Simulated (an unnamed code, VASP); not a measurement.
# Cross-check of SrGeO3 between VASP and the unnamed code

One calculation is typed for both programs; each brings its own data sets and cutoff. How far apart do they land?

Calculated with the unnamed code; plane waves, with VASP 6.6.1 beside it; band structure at HSE06.

## (1) The structure

Symmetry: Pm-3m, No. 221, cubic system. The conventional cell has a = 3.857 Å, b = 3.857 Å, c = 3.857 Å, α = 90.00°, β = 90.00°, γ = 90.00°. Sr has 12 O at 2.73 Å nearest. Ge has 6 O at 1.93 Å nearest. O has 2 Ge at 1.93 Å and 4 Sr at 2.73 Å nearest. Farther neighbours and most contacts between anions are not listed.

## (2) VASP: band structure, HSE06

Levels along a path test the potential and the projectors away from the mesh points.

Lines of VASP's logs that name or quote its potential files are left out.

Contents of INCAR:

```
SYSTEM = SrGeO3
PREC = Accurate
ENCUT = 460
EDIFF = 1E-06
NELM = 100
ISMEAR = 0
SIGMA = 0.03
LREAL = .FALSE.
ALGO = Normal
LHFCALC = .TRUE.
AEXX = 0.25
GGA = PE
HFSCREEN = 0.2
LASPH = .TRUE.
NBANDS = 27
PRECFOCK = Fast
LORBIT = 11
LWAVE = .FALSE.
LCHARG = .FALSE.
KPAR = 4
```

Contents of POSCAR:

```
SrGeO3
1.0
    3.8568100000      0.0000000000      0.0000000000
    0.0000000000      3.8568100000      0.0000000000
    0.0000000000      0.0000000000      3.8568100000
Sr Ge O
1 1 3
Direct
    0.0000000000      0.0000000000      0.0000000000
    0.5000000000      0.5000000000      0.5000000000
    0.0000000000      0.5000000000      0.5000000000
    0.5000000000      0.0000000000      0.5000000000
    0.5000000000      0.5000000000      0.0000000000
```

Contents of KPOINTS:

```
Automatic mesh
0
Gamma
4 4 4
0 0 0
```

Contents of KPOINTS_OPT:

```
Line mode
8
Line-mode
Reciprocal
  0.00000000   0.00000000   0.00000000 GAMMA
  0.00000000   0.50000000   0.00000000 X

  0.00000000   0.50000000   0.00000000 X
  0.50000000   0.50000000   0.00000000 M

  0.50000000   0.50000000   0.00000000 M
  0.00000000   0.00000000   0.00000000 GAMMA

  0.00000000   0.00000000   0.00000000 GAMMA
  0.50000000   0.50000000   0.50000000 R

  0.50000000   0.50000000   0.50000000 R
  0.00000000   0.50000000   0.00000000 X

  0.50000000   0.50000000   0.00000000 M
  0.50000000   0.50000000   0.50000000 R
```

Potentials, in the order of the species: Sr_sv, Ge_d and O (PBE family, release 64).

Launch:

```
$ mpirun -np 4 vasp_std
```

Numbers of over 12 decimals in the logs are rounded to 6 here.

What it wrote:

```text
[banner, memory and clock lines left out]
running    4 mpi-ranks, on    1 nodes
 distrk:  each k-point on    1 cores,    4 groups
 distr:  one band on    1 cores,    1 groups

 POSCAR found type information on POSCAR SrGeO
 POSCAR found :  3 types and       5 ions
 LDA part: xc-table for (Slater+PW92), standard interpolation
 found WAVECAR, reading the header
 POSCAR, INCAR and KPOINTS ok, starting setup
 FFT: planning ... GRIDC
 FFT: planning ... GRID_SOFT
 FFT: planning ... GRID
 reading WAVECAR
 the WAVECAR file was read successfully
 initial charge from wavefunction
 entering main loop
       N       E                     dE             d eps       ncg     rms          rms(c)
DAV:   1    -0.395072198115E+02   -0.39507E+02   -0.29113E+00   702   0.220E+01    0.438E+00
DAV:   2    -0.394869013713E+02    0.20318E-01   -0.19542E-01   602   0.324E+00    0.260E+00
DAV:   3    -0.394726859895E+02    0.14215E-01   -0.67577E-02   665   0.183E+00    0.132E+00
DAV:   4    -0.394725901495E+02    0.95840E-04   -0.55755E-03   706   0.725E-01    0.732E-01
DAV:   5    -0.394716465347E+02    0.94361E-03   -0.10768E-03   781   0.461E-01    0.456E-01
DAV:   6    -0.394714591971E+02    0.18734E-03   -0.33758E-04   725   0.180E-01    0.289E-01
DAV:   7    -0.394713951705E+02    0.64027E-04   -0.27086E-05   719   0.600E-02    0.176E-01
DAV:   8    -0.394713729994E+02    0.22171E-04   -0.15634E-05   677   0.385E-02    0.104E-01
DAV:   9    -0.394713664572E+02    0.65422E-05   -0.47062E-06   661   0.206E-02    0.614E-02
DAV:  10    -0.394713644584E+02    0.19988E-05   -0.11439E-06   450   0.115E-02    0.368E-02
DAV:  11    -0.394713638407E+02    0.61770E-06   -0.53855E-07   412   0.769E-03
   1 F= -.39471364E+02 E0= -.39471364E+02  d E =-.194658E-32
 Start KPOINTS_OPT (optional k-point list driver)
k-point batch [1-10\48]
       N       E                     dE             ncg
DAV:   1    -0.140663590387E+03   -0.57423E+04      718
DAV:   2    -0.407144325244E+04   -0.39308E+04      616
DAV:   3    -0.462710784175E+04   -0.55566E+03      648
DAV:   4    -0.465857338343E+04   -0.31466E+02      729
DAV:   5    -0.465962516668E+04   -0.10518E+01      818
DAV:   6    -0.465965383659E+04   -0.28670E-01      752
DAV:   7    -0.465965488042E+04   -0.10438E-02      776
DAV:   8    -0.465965491103E+04   -0.30608E-04      735
DAV:   9    -0.465965491183E+04   -0.80455E-06      537
[...]
k-point batch [41-48\48]
       N       E                     dE             ncg
DAV:   1     0.186275713319E+04   -0.12216E+05      591
DAV:   2    -0.119002631404E+04   -0.30528E+04      500
DAV:   3    -0.162960007981E+04   -0.43957E+03      483
DAV:   4    -0.165240301816E+04   -0.22803E+02      583
DAV:   5    -0.165346305200E+04   -0.10600E+01      677
DAV:   6    -0.165350412381E+04   -0.41072E-01      600
DAV:   7    -0.165350617519E+04   -0.20514E-02      717
DAV:   8    -0.165350624440E+04   -0.69208E-04      637
DAV:   9    -0.165350624603E+04   -0.16300E-05      461
DAV:  10    -0.165350624612E+04   -0.91354E-07      421
```

Parts of OUTCAR (step 2):

```text
ion  position               nearest neighbor table
   1  0.000  0.000  0.000-   3 2.73   4 2.73   5 2.73   3 2.73   4 2.73   3 2.73   5 2.73   3 2.73
                             4 2.73   5 2.73   4 2.73   5 2.73   2 3.34   2 3.34   2 3.34   2 3.34
   2  0.500  0.500  0.500-   3 1.93   4 1.93   5 1.93   5 1.93   4 1.93   3 1.93   1 3.34   1 3.34
                             1 3.34   1 3.34   1 3.34   1 3.34   1 3.34   1 3.34
   3  0.000  0.500  0.500-   2 1.93   2 1.93   1 2.73   1 2.73   1 2.73   1 2.73
   4  0.500  0.000  0.500-   2 1.93   2 1.93   1 2.73   1 2.73   1 2.73   1 2.73
   5  0.500  0.500  0.000-   2 1.93   2 1.93   1 2.73   1 2.73   1 2.73   1 2.73

  LATTYP: Found a simple cubic cell.
 ALAT       =     3.8568100000

 Subroutine GETGRP returns: Found 48 space group operations
 (whereof 48 operations were pure point group operations)

The static configuration has the point symmetry O_h .

 Found     10 irreducible k-points:

   k-points           NKPTS =     10   k-points in BZ     NKDIM =     64   number of bands    NBANDS=     27

   dimension x,y,z NGX =    28 NGY =   28 NGZ =   28
   dimension x,y,z NGXF=    56 NGYF=   56 NGZF=   56

   ENCUT  =  460.0 eV  33.81 Ry    5.81 a.u.   6.74  6.74  6.74*2*pi/ulx,y,z

   NELECT =      42.0000    total number of electrons

 k-points in reciprocal lattice and weights: Automatic mesh
   0.00000000  0.00000000  0.00000000       0.016
   0.25000000  0.00000000  0.00000000       0.094
   0.50000000  0.00000000  0.00000000       0.047
   0.25000000  0.25000000  0.00000000       0.188
   0.50000000  0.25000000  0.00000000       0.188
   0.50000000  0.50000000  0.00000000       0.047
   0.25000000  0.25000000  0.25000000       0.125
   0.50000000  0.25000000  0.25000000       0.188
   0.50000000  0.50000000  0.25000000       0.094
   0.50000000  0.50000000  0.50000000       0.016

  exchange ACFDT corr.  =         0.00000000  see jH, gK, PRB 81, 115126

 average (electrostatic) potential at core
       1 -29.8343       2 -67.9547       3 -63.3586       4 -63.3586       5 -63.3586

 E-fermi :   3.2876

 k-point     1 :       0.0000    0.0000    0.0000
  band No.  band energies     occupation
    ...
     17       1.7078      2.00000
     18       1.7078      2.00000
     19       2.3196      2.00000
     20       2.3196      2.00000
     21       2.3196      2.00000
     22       4.4773      0.00000
     23      10.3893      0.00000
     24      10.3893      0.00000
     25      11.8558      0.00000
     26      12.5383      0.00000
    ...

 k-point     2 :       0.2500    0.0000    0.0000
  band No.  band energies     occupation
    ...
     17       1.2643      2.00000
     18       1.4399      2.00000
     19       1.4399      2.00000
     20       2.0398      2.00000
     21       2.0398      2.00000
     22       6.7831      0.00000
     23      11.4093      0.00000
     24      11.4113      0.00000
     25      12.8651      0.00000
     26      13.2132      0.00000
    ...

 k-point     3 :       0.5000    0.0000    0.0000
  band No.  band energies     occupation
    ...
     17       0.8760      2.00000
     18       1.2683      2.00000
     19       1.2683      2.00000
     20       1.7066      2.00000
     21       1.7066      2.00000
     22       9.3667      0.00000
     23      12.4863      0.00000
     24      12.6851      0.00000
     25      13.2833      0.00000
     26      14.8291      0.00000
    ...

  energy-cutoff  :      460.00
  volume of cell :       57.37
      direct lattice vectors                 reciprocal lattice vectors
     3.856810000  0.000000000  0.000000000     0.259281634  0.000000000  0.000000000
     0.000000000  3.856810000  0.000000000     0.000000000  0.259281634  0.000000000
     0.000000000  0.000000000  3.856810000     0.000000000  0.000000000  0.259281634

 POSITION                                       TOTAL-FORCE (eV/Angst)
 -----------------------------------------------------------------------------------
      0.00000      0.00000      0.00000         0.000000      0.000000      0.000000
      1.92840      1.92840      1.92840         0.000000      0.000000      0.000000
      0.00000      1.92840      1.92840         0.000000      0.000000      0.000000
      1.92840      0.00000      1.92840         0.000000      0.000000      0.000000
      1.92840      1.92840      0.00000         0.000000      0.000000      0.000000
 -----------------------------------------------------------------------------------
    total drift:                               -0.000008     -0.000002     -0.000002

  FREE ENERGIE OF THE ION-ELECTRON SYSTEM (eV)
  ---------------------------------------------------
  free  energy   TOTEN  =       -39.4713638407 eV

  energy  without entropy=      -39.4713638407  energy(sigma->0) =      -39.47136384

 total charge
# of ion       s       p       d       tot
------------------------------------------
    1        1.998   5.848   0.185   8.031
    2        0.849   1.038  10.407  12.295
    3        1.563   3.545   0.000   5.108
    4        1.563   3.545   0.000   5.108
    5        1.563   3.545   0.000   5.108
--------------------------------------------------
tot          7.535  17.522  10.593  35.650

[... 3 further parts left out ...]
```

(Part 1 of 2 ends here.)

[Lines on the potential files, build, host, timing and source positions are cut from VASP's logs without a mark.]

[Logs are printed without paths, hosts, clocks, repeated set-up lines and the standing remarks that a program may print on its own settings, such as how far it seeks lower states.]

[Hosts, paths, dates, database ids (printed as entryN), source tags and the programs' standing remarks are cut or masked in the printed files.]
